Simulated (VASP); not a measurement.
# LaAgSb2 (P4/nmm) in VASP: notebook

Runs on LaAgSb2. Level: PBEsol. Tasks: single point.

Everything below comes from runs of VASP 6.6.1. Logs are shortened: lines on timing, memory, paths and dates and some standing lists are left out, and cuts for length are marked.

### 1 The cell of the first run

Symmetry: P4/nmm, No. 129, tetragonal system. Conventional cell: a = 4.375 Å, b = 4.375 Å, c = 10.678 Å, α = 90.00°, β = 90.00°, γ = 90.00°. La (site symmetry 4mm) has 8 Sb at 3.23 to 3.38 Å and 4 Ag at 3.52 Å within 4.3 Å. Ag (site symmetry -4m2) has 4 Sb at 2.85 Å and 4 Ag at 3.09 Å and 4 La at 3.52 Å within 3.7 Å. Within 3.7 Å of Sb (site symmetry 4mm) lie 4 Ag at 2.85 Å and 4 La at 3.23 Å. Within 4.1 Å of Sb (site symmetry -4m2) lie 4 Sb at 3.09 Å and 4 La at 3.38 Å.

### 2 Single point, PBEsol

INCAR reads:

```
ALGO     = Normal         # electronic algorithm
EDIFF    = 1E-7           # SCF threshold, eV
ENCUT    = 520            # plane-wave cutoff, eV
GGA      = PS             # functional
ISIF     = 2              # what is computed and relaxed
ISMEAR   = -1             # smearing method
LASPH    = T              # aspherical terms in the spheres
LCHARG   = T              # write CHGCAR
LELF     = T              # ELF
LREAL    = F              # projectors in reciprocal space
LVHAR    = T            
LWAVE    = F              # write WAVECAR
NBANDS   = 42             # bands
NELM     = 80             # most SCF steps
PREC     = Accurate       # precision mode
SIGMA    = 0.1            # smearing width, eV
```

KPOINTS reads:

```
k-points
0
Gamma
  6 6 3
```

POSCAR reads:

```
LaAgSb2
1.0
    4.3747145224      0.0000000000      0.0000000000
    0.0000000000      4.3747145224      0.0000000000
    0.0000000000      0.0000000000     10.6784893188
La Ag Sb
2 2 4
Direct
    0.5000000000      0.0000000000      0.7417370533
    0.0000000000      0.5000000000      0.2582629467
    0.0000000000      0.0000000000      0.0000000000
    0.5000000000      0.5000000000      0.0000000000
    0.5000000000      0.0000000000      0.1704249016
    0.0000000000      0.5000000000      0.8295750984
    0.0000000000      0.0000000000      0.5000000000
    0.5000000000      0.5000000000      0.5000000000
```

Potentials or basis: VASP PAW PBE potentials, release 64 (La, Ag, Sb).

Started as:

```console
cat potpaw_PBE.64/La/POTCAR potpaw_PBE.64/Ag/POTCAR potpaw_PBE.64/Sb/POTCAR > POTCAR
mpirun -np 1 vasp_std > vasp.out
```

OUTCAR:

```text
EDIFF = 1E-7
   ENCUT = 520
   GGA = PS
   ISIF = 2
   ISMEAR = -1
   LASPH = T
   LREAL = F
   NELM = 80
   PREC = Accurate

 ion  position               nearest neighbor table
   1  0.500  0.000  0.742-   6 3.23   6 3.23   6 3.23   6 3.23   8 3.38   8 3.38   7 3.38   7 3.38
                             3 3.52   4 3.52   4 3.52   3 3.52
   2  0.000  0.500  0.258-   5 3.23   5 3.23   5 3.23   5 3.23   7 3.38   8 3.38   8 3.38   7 3.38
                             4 3.52   3 3.52   4 3.52   3 3.52
   3  0.000  0.000  0.000-   5 2.85   6 2.85   6 2.85   5 2.85   4 3.09   4 3.09   4 3.09   4 3.09
                             1 3.52   2 3.52   2 3.52   1 3.52
   4  0.500  0.500  0.000-   5 2.85   6 2.85   5 2.85   6 2.85   3 3.09   3 3.09   3 3.09   3 3.09
                             2 3.52   1 3.52   2 3.52   1 3.52
   5  0.500  0.000  0.170-   3 2.85   4 2.85   4 2.85   3 2.85   2 3.23   2 3.23   2 3.23   2 3.23

   6  0.000  0.500  0.830-   3 2.85   4 2.85   3 2.85   4 2.85   1 3.23   1 3.23   1 3.23   1 3.23

   7  0.000  0.000  0.500-   8 3.09   8 3.09   8 3.09   8 3.09   2 3.38   1 3.38   1 3.38   2 3.38

   8  0.500  0.500  0.500-   7 3.09   7 3.09   7 3.09   7 3.09   2 3.38   2 3.38   1 3.38   1 3.38

  LATTYP: Found a simple tetragonal cell.
 ALAT       =     4.3747145224
 C/A-ratio  =     2.4409568360

  Lattice vectors:

 A1 = (   4.3747145224,   0.0000000000,   0.0000000000)
 A2 = (   0.0000000000,   4.3747145224,   0.0000000000)
 A3 = (   0.0000000000,   0.0000000000,  10.6784893188)

Analysis of symmetry for initial positions (statically):
=====================================================================
 Subroutine PRICEL returns:
 Original cell was already a primitive cell.

 Routine SETGRP: Setting up the symmetry group for a
 simple tetragonal supercell.

 Subroutine GETGRP returns: Found 16 space group operations
 (whereof  8 operations were pure point group operations)
 out of a pool of 16 trial point group operations.

The static configuration has the point symmetry D_2d.
 The point group associated with its full space group is D_4h.

Analysis of symmetry for dynamics (positions and initial velocities):
=====================================================================
 Subroutine PRICEL returns:
 Original cell was already a primitive cell.

 Routine SETGRP: Setting up the symmetry group for a
 simple tetragonal supercell.

 Subroutine GETGRP returns: Found 16 space group operations
 (whereof  8 operations were pure point group operations)
 out of a pool of 16 trial point group operations.

The dynamic configuration has the point symmetry D_2d.
 The point group associated with its full space group is D_4h.

 Subroutine INISYM returns: Found 16 space group operations
 (whereof  8 operations are pure point group operations),
 and found     1 'primitive' translations

----------------------------------------------------------------------------------------

                                     Primitive cell

  volume of cell :     204.3663

  direct lattice vectors                    reciprocal lattice vectors
     4.374714522  0.000000000  0.000000000     0.228586344  0.000000000  0.000000000
     0.000000000  4.374714522  0.000000000     0.000000000  0.228586344  0.000000000
     0.000000000  0.000000000 10.678489319     0.000000000  0.000000000  0.093646205

  length of vectors
     4.374714522  4.374714522 10.678489319     0.228586344  0.228586344  0.093646205

  position of ions in fractional coordinates (direct lattice)
     0.500000000  0.000000000  0.741737053
     0.000000000  0.500000000  0.258262947
     0.000000000  0.000000000  0.000000000
     0.500000000  0.500000000  0.000000000
     0.500000000  0.000000000  0.170424902
     0.000000000  0.500000000  0.829575098
     0.000000000  0.000000000  0.500000000
     0.500000000  0.500000000  0.500000000

  ion indices of the primitive-cell ions
   primitive index   ion index
                 1           1
                 2           2
                 3           3
                 4           4
                 5           5
                 6           6
                 7           7
                 8           8

----------------------------------------------------------------------------------------

 KPOINTS: k-points

Automatic generation of k-mesh.
 Grid dimensions read from file:
 generate k-points for:    6    6    3

 Generating k-lattice:

  Cartesian coordinates                     Fractional coordinates (reciprocal lattice)
     0.038097724  0.000000000  0.000000000     0.166666667  0.000000000  0.000000000
     0.000000000  0.038097724  0.000000000     0.000000000  0.166666667  0.000000000
     0.000000000  0.000000000  0.031215402     0.000000000  0.000000000  0.333333333

  Length of vectors
     0.038097724  0.038097724  0.031215402

  Shift w.r.t. Gamma in fractional coordinates (k-lattice)
     0.000000000  0.000000000  0.000000000

 Subroutine IBZKPT returns following result:
 ===========================================

 Found     20 irreducible k-points:

 Following reciprocal coordinates:
            Coordinates               Weight
  0.000000  0.000000  0.000000      1.000000
  0.166667  0.000000  0.000000      4.000000
  0.333333  0.000000  0.000000      4.000000
  0.500000  0.000000  0.000000      2.000000
  0.166667  0.166667  0.000000      4.000000
  0.333333  0.166667  0.000000      8.000000
[... 12 lines left out ...]
  0.500000  0.333333  0.333333      8.000000
  0.500000  0.500000  0.333333      2.000000
   k-points           NKPTS =     20   k-points in BZ     NKDIM =     20   number of bands    NBANDS=     42
   number of dos      NEDOS =    301   number of ions     NIONS =      8
   total plane-waves  NPLWV = 103680
   dimension x,y,z NGX =    36 NGY =   36 NGZ =   80
   dimension x,y,z NGXF=    72 NGYF=   72 NGZF=  160
   ions per type =               2   2   4
   NGX,Y,Z   is equivalent  to a cutoff of  13.68, 13.68, 12.45 a.u.
   NGXF,Y,Z  is equivalent  to a cutoff of  27.36, 27.36, 24.91 a.u.
 SYSTEM =  unknown system
   PREC   = accura    normal or accurate (medium, high low for compatibility)
   ISTART =      0    job   : 0-new  1-cont  2-samecut
   ICHARG =      2    charge: 1-file 2-atom 10-const
   ISPIN  =      1    spin polarized calculation?
   LNONCOLLINEAR =      F non collinear calculations
   LSORBIT =      F    spin-orbit coupling
   LASPH  =      T    aspherical Exc in radial PAW
   ENCUT  =  520.0 eV  38.22 Ry    6.18 a.u.   8.13  8.13 19.85*2*pi/ulx,y,z
   NELM   =     80;   NELMIN=  2; NELMDL= -5     # of ELM steps
   EDIFF  = 0.1E-06   stopping-criterion for ELM
   LREAL  =      F    real-space projection
   EDIFFG = 0.1E-05   stopping-criterion for IOM
   NSW    =      0    number of steps for IOM
   IBRION =     -1    ionic relax: 0-MD 1-quasi-New 2-CG
   NFREE  =      0    steps in history (QN), initial steepest desc. (CG)
   ISIF   =      2    stress and relaxation
   ISYM   =      2    0-nonsym 1-usesym 2-fastsym
   POTIM  = 0.5000    time-step for ionic-motion
   TEBEG  =    0.0;   TEEND  =   0.0 temperature during run
   PSTRESS=    0.0 pullay stress
   NELECT =      64.0000    total number of electrons
   NUPDOWN=      -1.0000    fix difference up-down
   EMIN   =  10.00;   EMAX   =-10.00  energy-range for DOS
   EFERMI =   0.00;   METHOD = LEGACY
   ISMEAR =    -1;   SIGMA  =   0.10  broadening in eV -4-tet -1-fermi 0-gaus
   EFERMI_NEDOS =   21; number of points for ismear=-14 and -15
   IALGO  =     38    algorithm
   IMIX   =      4    mixing-type and parameters
     AMIX     =   0.40;   BMIX     =  1.00
     AMIX_MAG =   1.60;   BMIX_MAG =  1.00
  volume/ion in A,a.u.               =      25.55       172.39
  Fermi-wavevector in a.u.,A,eV,Ry     =   1.111728  2.100861 16.815962  1.235938
  Thomas-Fermi vector in A             =   2.248294
   LORBIT       =      0    0 simple, 1 ext, 2 COOP (PROOUT), +10 PAW based schemes
   GGA     = PS    functional components
   LHFCALC =     F    Hartree Fock is set to
   AEXX    =    0.0000 exact exchange contribution
   IVDW    =     0    specifies the selected vdW correction
   LEPSILON=     F    determine dielectric tensor
   LRPA    =     F    only Hartree local field effects (RPA)
 non-spin polarized calculation
  energy-cutoff  :      520.00
  volume of cell :      204.37
 maximum number of plane-waves:      5548
 NGX is ok and might be reduce to    36
   NGX = 17   NGY = 17   NGZ = 39

 number of electron      63.9999997 magnetization

 Free energy of the ion-electron system (eV)
  ---------------------------------------------------
  ext. energy  EPLUGINS =         0.00000000
  ---------------------------------------------------
  free energy    TOTEN  =       -41.80380928 eV

  energy without entropy =      -41.74683905  energy(sigma->0) =      -41.77532417

 E-fermi :   8.4620     XC(G=0): -10.6261

 val. band max:        8.3868123955   @ k =   0.3333   0.0000   0.3333
 cond. band min:       8.5401468308   @ k =   0.0000   0.0000   0.3333
 fundamental gap:      0.1533344353
 Fermi energy:         8.4620375610

 k-point     1 :       0.0000    0.0000    0.0000
  band No.  band energies     occupation
      1     -24.0111      2.00000
      2     -24.0102      2.00000
      3      -7.9846      2.00000
      4      -7.8764      2.00000
      5      -7.7169      2.00000
      6      -7.7169      2.00000
[... 34 lines left out ...]
     41      10.7337      0.00000
     42      10.7805      0.00000

 k-point     2 :       0.1667    0.0000    0.0000
  band No.  band energies     occupation
      1     -24.0080      2.00000
      2     -24.0071      2.00000
      3      -7.9605      2.00000
      4      -7.8703      2.00000
      5      -7.8002      2.00000
      6      -7.7984      2.00000
[... 34 lines left out ...]
     41      10.7122      0.00000
     42      10.7897      0.00000

 k-point     3 :       0.3333    0.0000    0.0000
  band No.  band energies     occupation
      1     -24.0015      2.00000
      2     -24.0010      2.00000
      3      -7.9640      2.00000
      4      -7.9636      2.00000
      5      -7.9071      2.00000
      6      -7.8523      2.00000
[... 34 lines left out ...]
     41      10.7702      0.00000
     42      10.7904      0.00000

 k-point     4 :       0.5000    0.0000    0.0000
  band No.  band energies     occupation
      1     -23.9981      2.00000
      2     -23.9981      2.00000
      3      -8.0399      2.00000
      4      -8.0399      2.00000
      5      -7.8638      2.00000
      6      -7.8638      2.00000
[... 664 lines left out ...]
     41      10.7778      0.00000
     42      10.8242      0.00000

 k-point    19 :       0.5000    0.3333    0.3333
  band No.  band energies     occupation
      1     -23.9889      2.00000
      2     -23.9889      2.00000
      3      -7.9658      2.00000
      4      -7.9658      2.00000
      5      -7.8745      2.00000
      6      -7.8745      2.00000
[... 34 lines left out ...]
     41      10.8208      0.00000
     42      10.8269      0.00000

 k-point    20 :       0.5000    0.5000    0.3333
  band No.  band energies     occupation
      1     -23.9858      2.00000
      2     -23.9858      2.00000
      3      -7.9461      2.00000
      4      -7.9461      2.00000
      5      -7.9322      2.00000
      6      -7.9322      2.00000
[... 34 lines left out ...]
     41      10.8115      0.00000
     42      10.8475      0.00000

------------------------ aborting loop because EDIFF is reached ----------------------------------------

  FORCE on cell =-STRESS in cart. coord.  units (eV):
  Direction    XX          YY          ZZ          XY          YZ          ZX
  --------------------------------------------------------------------------------------
  -------------------------------------------------------------------------------------
  Total       -0.0150954     -0.0150954     -0.0700607      0.0000000      0.0000000      0.0000000
  in kB       -0.1183442     -0.1183442     -0.5492575      0.0000000      0.0000000      0.0000000
  external PRESSURE =      -0.2619820 kB  Pullay stress =       0.0000000 kB

 VOLUME and BASIS-vectors are now :
 -----------------------------------------------------------------------------
  energy-cutoff  :      520.00
  volume of cell :      204.37
      direct lattice vectors                 reciprocal lattice vectors
     4.374714522  0.000000000  0.000000000     0.228586344  0.000000000  0.000000000
     0.000000000  4.374714522  0.000000000     0.000000000  0.228586344  0.000000000
     0.000000000  0.000000000 10.678489319     0.000000000  0.000000000  0.093646205

 POSITION                                       TOTAL-FORCE (eV/Angst)
 -----------------------------------------------------------------------------------
      2.18736      0.00000      7.92063         0.000000     -0.000000     -0.000140
      0.00000      2.18736      2.75786         0.000000      0.000000      0.000140
      0.00000      0.00000      0.00000         0.000000      0.000000      0.000000
      2.18736      2.18736      0.00000         0.000000     -0.000000      0.000000
      2.18736      0.00000      1.81988         0.000000     -0.000000      0.002752
      0.00000      2.18736      8.85861         0.000000      0.000000     -0.002752
      0.00000      0.00000      5.33924         0.000000      0.000000      0.000000
      2.18736      2.18736      5.33924         0.000000     -0.000000      0.000000
 -----------------------------------------------------------------------------------
    total drift:                                0.000000      0.000000     -0.000000

  FREE ENERGIE OF THE ION-ELECTRON SYSTEM (eV)
  ---------------------------------------------------
  free  energy   TOTEN  =       -41.8038092833 eV

  energy  without entropy=      -41.7468390506  energy(sigma->0) =      -41.77532417
```

Wall time 4.3 min (1 thread of Intel Xeon Platinum 8488C (Sapphire Rapids), shared host); peak memory 0.41 GiB.

What came out:

* Free energy: -41.8038 eV
* Pressure: 0.0 GPa
* Band gap on the k mesh: zero (band 32 reaches 8.84 eV, above the bottom of band 33 at 8.03 eV)

Forces on the atoms (eV/Å):
```
La   0.000  0.000  0.000
La   0.000  0.000  0.000
Ag   0.000  0.000  0.000
Ag   0.000  0.000  0.000
Sb   0.000  0.000  0.003
Sb   0.000  0.000 -0.003
Sb   0.000  0.000  0.000
Sb   0.000  0.000  0.000
```

Caveat: the PAW data sets were made with another functional, which shifts forces and pressure a little; spin-orbit coupling is left out, which moves the levels of the heavy elements.

(Continued in part 2 of 2.)
